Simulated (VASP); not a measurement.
# LaCuSeO (P4/nmm) in VASP: single point with r2SCAN

Aim: the single point of LaCuSeO with r2SCAN.

All numbers are computed with VASP 6.6.1; they aren't measurements. Logs are shortened: lines on timing, memory, paths and dates and some standing lists are left out, and cuts for length are marked.

**Experimental background.**

“Optimizing accuracy and efficacy in data-driven materials discovery for the solar production of hydrogen”, 2021, arxiv:2102.01154 quotes, for a bulk crystal of LaCuSeO: band gap 2.82 eV.

How close the calculation comes is told below.

## Step 1: The cell of the first run

It takes space group P4/nmm (No. 129, tetragonal). The conventional cell has a = 4.064 Å, b = 4.064 Å, c = 8.791 Å, α = 90.00°, β = 90.00°, γ = 90.00°. Cu (site symmetry -4m2) has 4 Se at 2.52 Å and 4 Cu at 2.87 Å within 3.3 Å. La (site symmetry 4mm) has 4 O at 2.37 Å within 3.1 Å. Within 3.4 Å of Se (site symmetry 4mm) lie 4 Cu at 2.52 Å and 4 La at 3.33 Å. O (site symmetry -4m2) has 4 La at 2.37 Å and 4 O at 2.87 Å within 3.1 Å.

## Step 2: Single point, r2SCAN, collinear spin, zero start

POSCAR reads:

```
LaCuSeO
1.0
    4.0638871400      0.0000000000      0.0000000000
    0.0000000000      4.0638871400      0.0000000000
    0.0000000000      0.0000000000      8.7905070700
Cu La Se O
2 2 2 2
Direct
    0.2500000000      0.7500000000      0.5000000000
    0.7500000000      0.2500000000      0.5000000000
    0.2500000000      0.2500000000      0.1398000000
    0.7500000000      0.7500000000      0.8602000000
    0.2500000000      0.2500000000      0.6698000000
    0.7500000000      0.7500000000      0.3302000000
    0.2500000000      0.7500000000      0.0000000000
    0.7500000000      0.2500000000      0.0000000000
```

INCAR.step1 reads:

```
SYSTEM = LaCuSeO
PREC = Accurate ; ENCUT = 520
ISMEAR = 0 ; SIGMA = 0.0245
LREAL = .FALSE. ; LASPH = .TRUE.
NELM = 150 ; ISPIN = 2
MAGMOM = 0 0 0 0 0 0 0 0 ; LMAXMIX = 6
NBANDS = 48 ; GGA = PE
ALGO = Normal ; EDIFF = 1E-4
LWAVE = .TRUE. ; LCHARG = .FALSE.
```

INCAR.step2 reads:

```
SYSTEM = LaCuSeO
PREC = Accurate ; ENCUT = 520
EDIFF = 1E-7 ; ISMEAR = 0
SIGMA = 0.0245 ; LREAL = .FALSE.
LASPH = .TRUE. ; NELM = 150
ALGO = Normal ; ISIF = 2
LWAVE = .FALSE. ; LCHARG = .FALSE.
ISPIN = 2 ; MAGMOM = 0 0 0 0 0 0 0 0
LORBIT = 11 ; LMAXMIX = 6
METAGGA = R2SCAN ; LMIXTAU = .TRUE.
NBANDS = 48 ; ISTART = 1
```

KPOINTS reads:

```
Automatic mesh
0
G
  6 6 3
  0 0 0
```

Potentials or basis: VASP PAW PBE potentials, release 64 (Cu, La, Se, O).

Command:

```
$ cat potpaw_PBE.64/Cu/POTCAR potpaw_PBE.64/La/POTCAR potpaw_PBE.64/Se/POTCAR potpaw_PBE.64/O/POTCAR > POTCAR
$ cp INCAR.step1 INCAR
$ mpirun -np 1 vasp_std > vasp.out
$ cp INCAR.step2 INCAR
$ mpirun -np 1 vasp_std > vasp.out
```

OUTCAR:

```text
SYSTEM = LaCuSeO
   PREC = Accurate
   ENCUT = 520
   EDIFF = 1E-7
   ISMEAR = 0
   LREAL = .FALSE.
   LASPH = .TRUE.
   NELM = 150
   ISIF = 2
   ISPIN = 2
   LORBIT = 11
   METAGGA = R2SCAN
   ISTART = 1

 ion  position               nearest neighbor table
   1  0.250  0.750  0.500-   5 2.52   6 2.52   5 2.52   6 2.52
   2  0.750  0.250  0.500-   5 2.52   6 2.52   6 2.52   5 2.52
   3  0.250  0.250  0.140-   7 2.37   8 2.37   7 2.37   8 2.37
   4  0.750  0.750  0.860-   7 2.37   8 2.37   8 2.37   7 2.37
   5  0.250  0.250  0.670-   1 2.52   2 2.52   1 2.52   2 2.52
   6  0.750  0.750  0.330-   1 2.52   2 2.52   2 2.52   1 2.52
   7  0.250  0.750  0.000-   3 2.37   4 2.37   3 2.37   4 2.37
   8  0.750  0.250  0.000-   3 2.37   4 2.37   4 2.37   3 2.37

  LATTYP: Found a simple tetragonal cell.
 ALAT       =     4.0638871400
 C/A-ratio  =     2.1630785421

  Lattice vectors:

 A1 = (   4.0638871400,   0.0000000000,   0.0000000000)
 A2 = (   0.0000000000,   4.0638871400,   0.0000000000)
 A3 = (   0.0000000000,   0.0000000000,   8.7905070700)

Analysis of symmetry for initial positions (statically):
=====================================================================
 Subroutine PRICEL returns:
 Original cell was already a primitive cell.

 Routine SETGRP: Setting up the symmetry group for a
 simple tetragonal supercell.

 Subroutine GETGRP returns: Found 16 space group operations
 (whereof  4 operations were pure point group operations)
 out of a pool of 16 trial point group operations.

The static configuration has the point symmetry C_2h.
 The point group associated with its full space group is D_4h.

Analysis of symmetry for dynamics (positions and initial velocities):
=====================================================================
 Subroutine PRICEL returns:
 Original cell was already a primitive cell.

 Routine SETGRP: Setting up the symmetry group for a
 simple tetragonal supercell.

 Subroutine GETGRP returns: Found 16 space group operations
 (whereof  4 operations were pure point group operations)
 out of a pool of 16 trial point group operations.

The dynamic configuration has the point symmetry C_2h.
 The point group associated with its full space group is D_4h.

Analysis of structural, dynamic, and magnetic symmetry:
=====================================================================
 Subroutine PRICEL returns:
 Original cell was already a primitive cell.

 Routine SETGRP: Setting up the symmetry group for a
 simple tetragonal supercell.

 Subroutine GETGRP returns: Found 16 space group operations
 (whereof  4 operations were pure point group operations)
 out of a pool of 16 trial point group operations.

The overall configuration has the point symmetry C_2h.
 The point group associated with its full space group is D_4h.

 Subroutine INISYM returns: Found 16 space group operations
 (whereof  4 operations are pure point group operations),
 and found     1 'primitive' translations

----------------------------------------------------------------------------------------

                                     Primitive cell

  volume of cell :     145.1768

  direct lattice vectors                    reciprocal lattice vectors
     4.063887140  0.000000000  0.000000000     0.246069826  0.000000000  0.000000000
     0.000000000  4.063887140  0.000000000     0.000000000  0.246069826  0.000000000
     0.000000000  0.000000000  8.790507070     0.000000000  0.000000000  0.113759080

  length of vectors
     4.063887140  4.063887140  8.790507070     0.246069826  0.246069826  0.113759080

  position of ions in fractional coordinates (direct lattice)
     0.250000000  0.750000000  0.500000000
[... 67 lines left out ...]
   k-points           NKPTS =     20   k-points in BZ     NKDIM =     20   number of bands    NBANDS=     48
   number of dos      NEDOS =    301   number of ions     NIONS =      8
   total plane-waves  NPLWV =  63000
   dimension x,y,z NGX =    30 NGY =   30 NGZ =   70
   dimension x,y,z NGXF=    60 NGYF=   60 NGZF=  140
   ions per type =               2   2   2   2
   NGX,Y,Z   is equivalent  to a cutoff of  12.27, 12.27, 13.24 a.u.
   NGXF,Y,Z  is equivalent  to a cutoff of  24.54, 24.54, 26.48 a.u.
 SYSTEM =  LaCuSeO
   PREC   = accura    normal or accurate (medium, high low for compatibility)
   ISTART =      1    job   : 0-new  1-cont  2-samecut
   ICHARG =      0    charge: 1-file 2-atom 10-const
   ISPIN  =      2    spin polarized calculation?
   LNONCOLLINEAR =      F non collinear calculations
   LSORBIT =      F    spin-orbit coupling
   LASPH  =      T    aspherical Exc in radial PAW
   ENCUT  =  520.0 eV  38.22 Ry    6.18 a.u.   7.56  7.56 16.34*2*pi/ulx,y,z
   NELM   =    150;   NELMIN=  2; NELMDL=  0     # of ELM steps
   EDIFF  = 0.1E-06   stopping-criterion for ELM
   LREAL  =      F    real-space projection
   EDIFFG = 0.1E-05   stopping-criterion for IOM
   NSW    =      0    number of steps for IOM
   IBRION =     -1    ionic relax: 0-MD 1-quasi-New 2-CG
   NFREE  =      0    steps in history (QN), initial steepest desc. (CG)
   ISIF   =      2    stress and relaxation
   ISYM   =      2    0-nonsym 1-usesym 2-fastsym
   POTIM  = 0.5000    time-step for ionic-motion
   TEBEG  =    0.0;   TEEND  =   0.0 temperature during run
   PSTRESS=    0.0 pullay stress
   NELECT =      68.0000    total number of electrons
   NUPDOWN=      -1.0000    fix difference up-down
   EMIN   =  10.00;   EMAX   =-10.00  energy-range for DOS
   EFERMI =   0.00;   METHOD = LEGACY
   ISMEAR =     0;   SIGMA  =   0.02  broadening in eV -4-tet -1-fermi 0-gaus
   EFERMI_NEDOS =   21; number of points for ismear=-14 and -15
   IALGO  =     38    algorithm
   IMIX   =      4    mixing-type and parameters
     AMIX     =   0.40;   BMIX     =  1.00
     AMIX_MAG =   1.60;   BMIX_MAG =  1.00
  volume/ion in A,a.u.               =      18.15       122.46
  Fermi-wavevector in a.u.,A,eV,Ry     =   1.271390  2.402578 21.992894  1.616432
  Thomas-Fermi vector in A             =   2.404325
   LORBIT       =     11    0 simple, 1 ext, 2 COOP (PROOUT), +10 PAW based schemes
   METAGGA = R2SCAN    functional components
   LHFCALC =     F    Hartree Fock is set to
   AEXX    =    0.0000 exact exchange contribution
   IVDW    =     0    specifies the selected vdW correction
   LEPSILON=     F    determine dielectric tensor
   LRPA    =     F    only Hartree local field effects (RPA)
 spin polarized calculation
 Gauss-broadening in eV      SIGMA  =   0.02
  energy-cutoff  :      520.00
  volume of cell :      145.18
 maximum number of plane-waves:      3941
   NGX = 15   NGY = 15   NGZ = 33

 number of electron      67.9999961 magnetization      -0.0000000

 number of electron      67.9999961 magnetization       0.0000000

 Free energy of the ion-electron system (eV)
  ---------------------------------------------------
  ext. energy  EPLUGINS =         0.00000000
  ---------------------------------------------------
  free energy    TOTEN  =      -139.69122794 eV

  energy without entropy =     -139.69122794  energy(sigma->0) =     -139.69122794

 E-fermi :   6.9928     XC(G=0): -11.1489

 val. band max:        6.8734829206   @ k =   0.0000   0.0000   0.0000
 cond. band min:       8.7863600021   @ k =   0.0000   0.0000   0.0000
 fundamental gap:      1.9128770816
 Fermi energy:         6.9927585690

 spin component 1

 k-point     1 :       0.0000    0.0000    0.0000
  band No.  band energies     occupation
      1     -26.2102      1.00000
      2     -25.9854      1.00000
      3     -13.2824      1.00000
      4     -12.0602      1.00000
      5      -9.6123      1.00000
      6      -9.6123      1.00000
[... 969 lines left out ...]
     45      10.6529      0.00000
     46      10.6529      0.00000
 Fermi energy:         6.9927585690

 spin component 2

 k-point     1 :       0.0000    0.0000    0.0000
  band No.  band energies     occupation
      1     -26.2102      1.00000
      2     -25.9854      1.00000
      3     -13.2824      1.00000
      4     -12.0602      1.00000
      5      -9.6123      1.00000
      6      -9.6123      1.00000
[... 969 lines left out ...]
     45      10.6529      0.00000
     46      10.6529      0.00000
 [bands above 46 left out]

------------------------ aborting loop because EDIFF is reached ----------------------------------------

  FORCE on cell =-STRESS in cart. coord.  units (eV):
  Direction    XX          YY          ZZ          XY          YZ          ZX
  --------------------------------------------------------------------------------------
  -------------------------------------------------------------------------------------
  Total       -0.4244578     -0.4244578     -0.1029555      0.0000000      0.0000000      0.0000000
  in kB       -4.6843347     -4.6843347     -1.1362214      0.0000000      0.0000000      0.0000000
  external PRESSURE =      -3.5016303 kB  Pullay stress =       0.0000000 kB

 VOLUME and BASIS-vectors are now :
 -----------------------------------------------------------------------------
  energy-cutoff  :      520.00
  volume of cell :      145.18
      direct lattice vectors                 reciprocal lattice vectors
     4.063887140  0.000000000  0.000000000     0.246069826  0.000000000  0.000000000
     0.000000000  4.063887140  0.000000000     0.000000000  0.246069826  0.000000000
     0.000000000  0.000000000  8.790507070     0.000000000  0.000000000  0.113759080

 POSITION                                       TOTAL-FORCE (eV/Angst)
 -----------------------------------------------------------------------------------
      1.01597      3.04792      4.39525         0.000000     -0.000000      0.000000
      3.04792      1.01597      4.39525        -0.000000      0.000000      0.000000
      1.01597      1.01597      1.22891         0.000000      0.000000      0.001228
      3.04792      3.04792      7.56159        -0.000000      0.000000     -0.001228
      1.01597      1.01597      5.88788        -0.000000      0.000000     -0.191381
      3.04792      3.04792      2.90263        -0.000000      0.000000      0.191381
      1.01597      3.04792      0.00000         0.000000      0.000000     -0.000000
      3.04792      1.01597      0.00000        -0.000000      0.000000     -0.000000
 -----------------------------------------------------------------------------------
    total drift:                                0.000000     -0.000000      0.000000

  FREE ENERGIE OF THE ION-ELECTRON SYSTEM (eV)
  ---------------------------------------------------
  free  energy   TOTEN  =      -139.6912279410 eV

  energy  without entropy=     -139.6912279410  energy(sigma->0) =     -139.69122794

 total charge

# of ion       s       p       d       f       tot
--------------------------------------------------
    1        0.326   0.314   9.315   0.000   9.956
    2        0.326   0.314   9.315   0.000   9.956
    3        1.993   5.703   0.622   0.224   8.543
    4        1.993   5.703   0.622   0.224   8.543
    5        1.426   2.463   0.044   0.000   3.933
    6        1.426   2.463   0.044   0.000   3.933
    7        1.573   3.497   0.000   0.000   5.071
    8        1.573   3.497   0.000   0.000   5.071
--------------------------------------------------
tot         10.637  23.955  19.962   0.448  55.003

 magnetization (x)

# of ion       s       p       d       f       tot
--------------------------------------------------
    1        0.000   0.000   0.000   0.000   0.000
    2        0.000   0.000   0.000   0.000   0.000
    3       -0.000   0.000   0.000  -0.000   0.000
    4       -0.000   0.000   0.000  -0.000   0.000
    5       -0.000  -0.000   0.000   0.000  -0.000
    6       -0.000  -0.000   0.000   0.000  -0.000
    7        0.000  -0.000   0.000   0.000  -0.000
    8        0.000  -0.000   0.000   0.000  -0.000
--------------------------------------------------
tot         -0.000  -0.000   0.000  -0.000  -0.000
```

Run time: 31 min. Hardware: 1 thread of Intel Xeon Platinum 8259CL at 2.50GHz (Skylake/Cascade Lake), shared host; peak memory 0.47 GiB.

What came out:

| Property | Result |
| --- | --- |
| Free energy | -139.6912 eV |
| Pressure | -0.4 GPa |
| Largest force | 0.191 eV/Å |
| Band gap on the k mesh | 1.91 eV |
| Net moment | 0.00 μB per cell |
| Valence electrons inside the program's atomic spheres | Cu 9.96; La 8.54; Se 3.93; O 5.07 |

Forces on the atoms (eV/Å):
```
Cu   0.000  0.000  0.000
Cu   0.000  0.000  0.000
La   0.000  0.000  0.001
La   0.000  0.000 -0.001
Se   0.000  0.000 -0.191
Se   0.000  0.000  0.191
O    0.000  0.000  0.000
O    0.000  0.000  0.000
```

Levels at points of the mesh, in eV from the valence-band top:
Spin up:
| k point | band 30 | band 31 | band 32 | band 33 | band 34 | band 35 | band 36 | band 37 | band 38 | band 39 |
| --- | --- | --- | --- | --- | --- | --- | --- | --- | --- | --- |
| (0.00, 0.00, 0.00) | -1.49 | -1.31 | -0.52 | 0.00 | 0.00 | 1.91 | 2.06 | 2.45 | 2.60 | 3.31 |
| (0.50, 0.00, 0.00) | -2.07 | -0.84 | -0.84 | -0.69 | -0.69 | 2.45 | 2.45 | 2.82 | 2.82 | 3.46 |
| (0.50, 0.50, 0.00) | -1.86 | -1.85 | -1.85 | -1.18 | -1.18 | 2.70 | 2.70 | 3.15 | 3.15 | 3.53 |
Spin down:
| k point | band 32 | band 33 | band 34 | band 35 | band 36 | band 37 |
| --- | --- | --- | --- | --- | --- | --- |
| (0.00, 0.00, 0.00) | -0.52 | 0.00 | 0.00 | 1.91 | 2.06 | 2.45 |
| (0.50, 0.00, 0.00) | -0.84 | -0.69 | -0.69 | 2.45 | 2.45 | 2.82 |
| (0.50, 0.50, 0.00) | -1.85 | -1.18 | -1.18 | 2.70 | 2.70 | 3.15 |

Caveat: no moment was typed at the start, so none could form; the PAW data sets were made with another functional, which shifts forces and pressure a little; spin-orbit coupling is left out, which moves the levels of the heavy elements.

## Step 3: Against experiment

Step 2. Against the measured gap of LaCuSeO, 2.82 eV (quoted in “Optimizing accuracy and efficacy in data-driven materials discovery for the solar production of hydrogen”, 2021, arxiv:2102.01154), the calculated 1.91 eV is off by -0.91 eV. Spin-orbit coupling on La, Se is left out. The value is that of r2SCAN on a finite k mesh, which can miss the band edges, without temperature or zero-point motion.
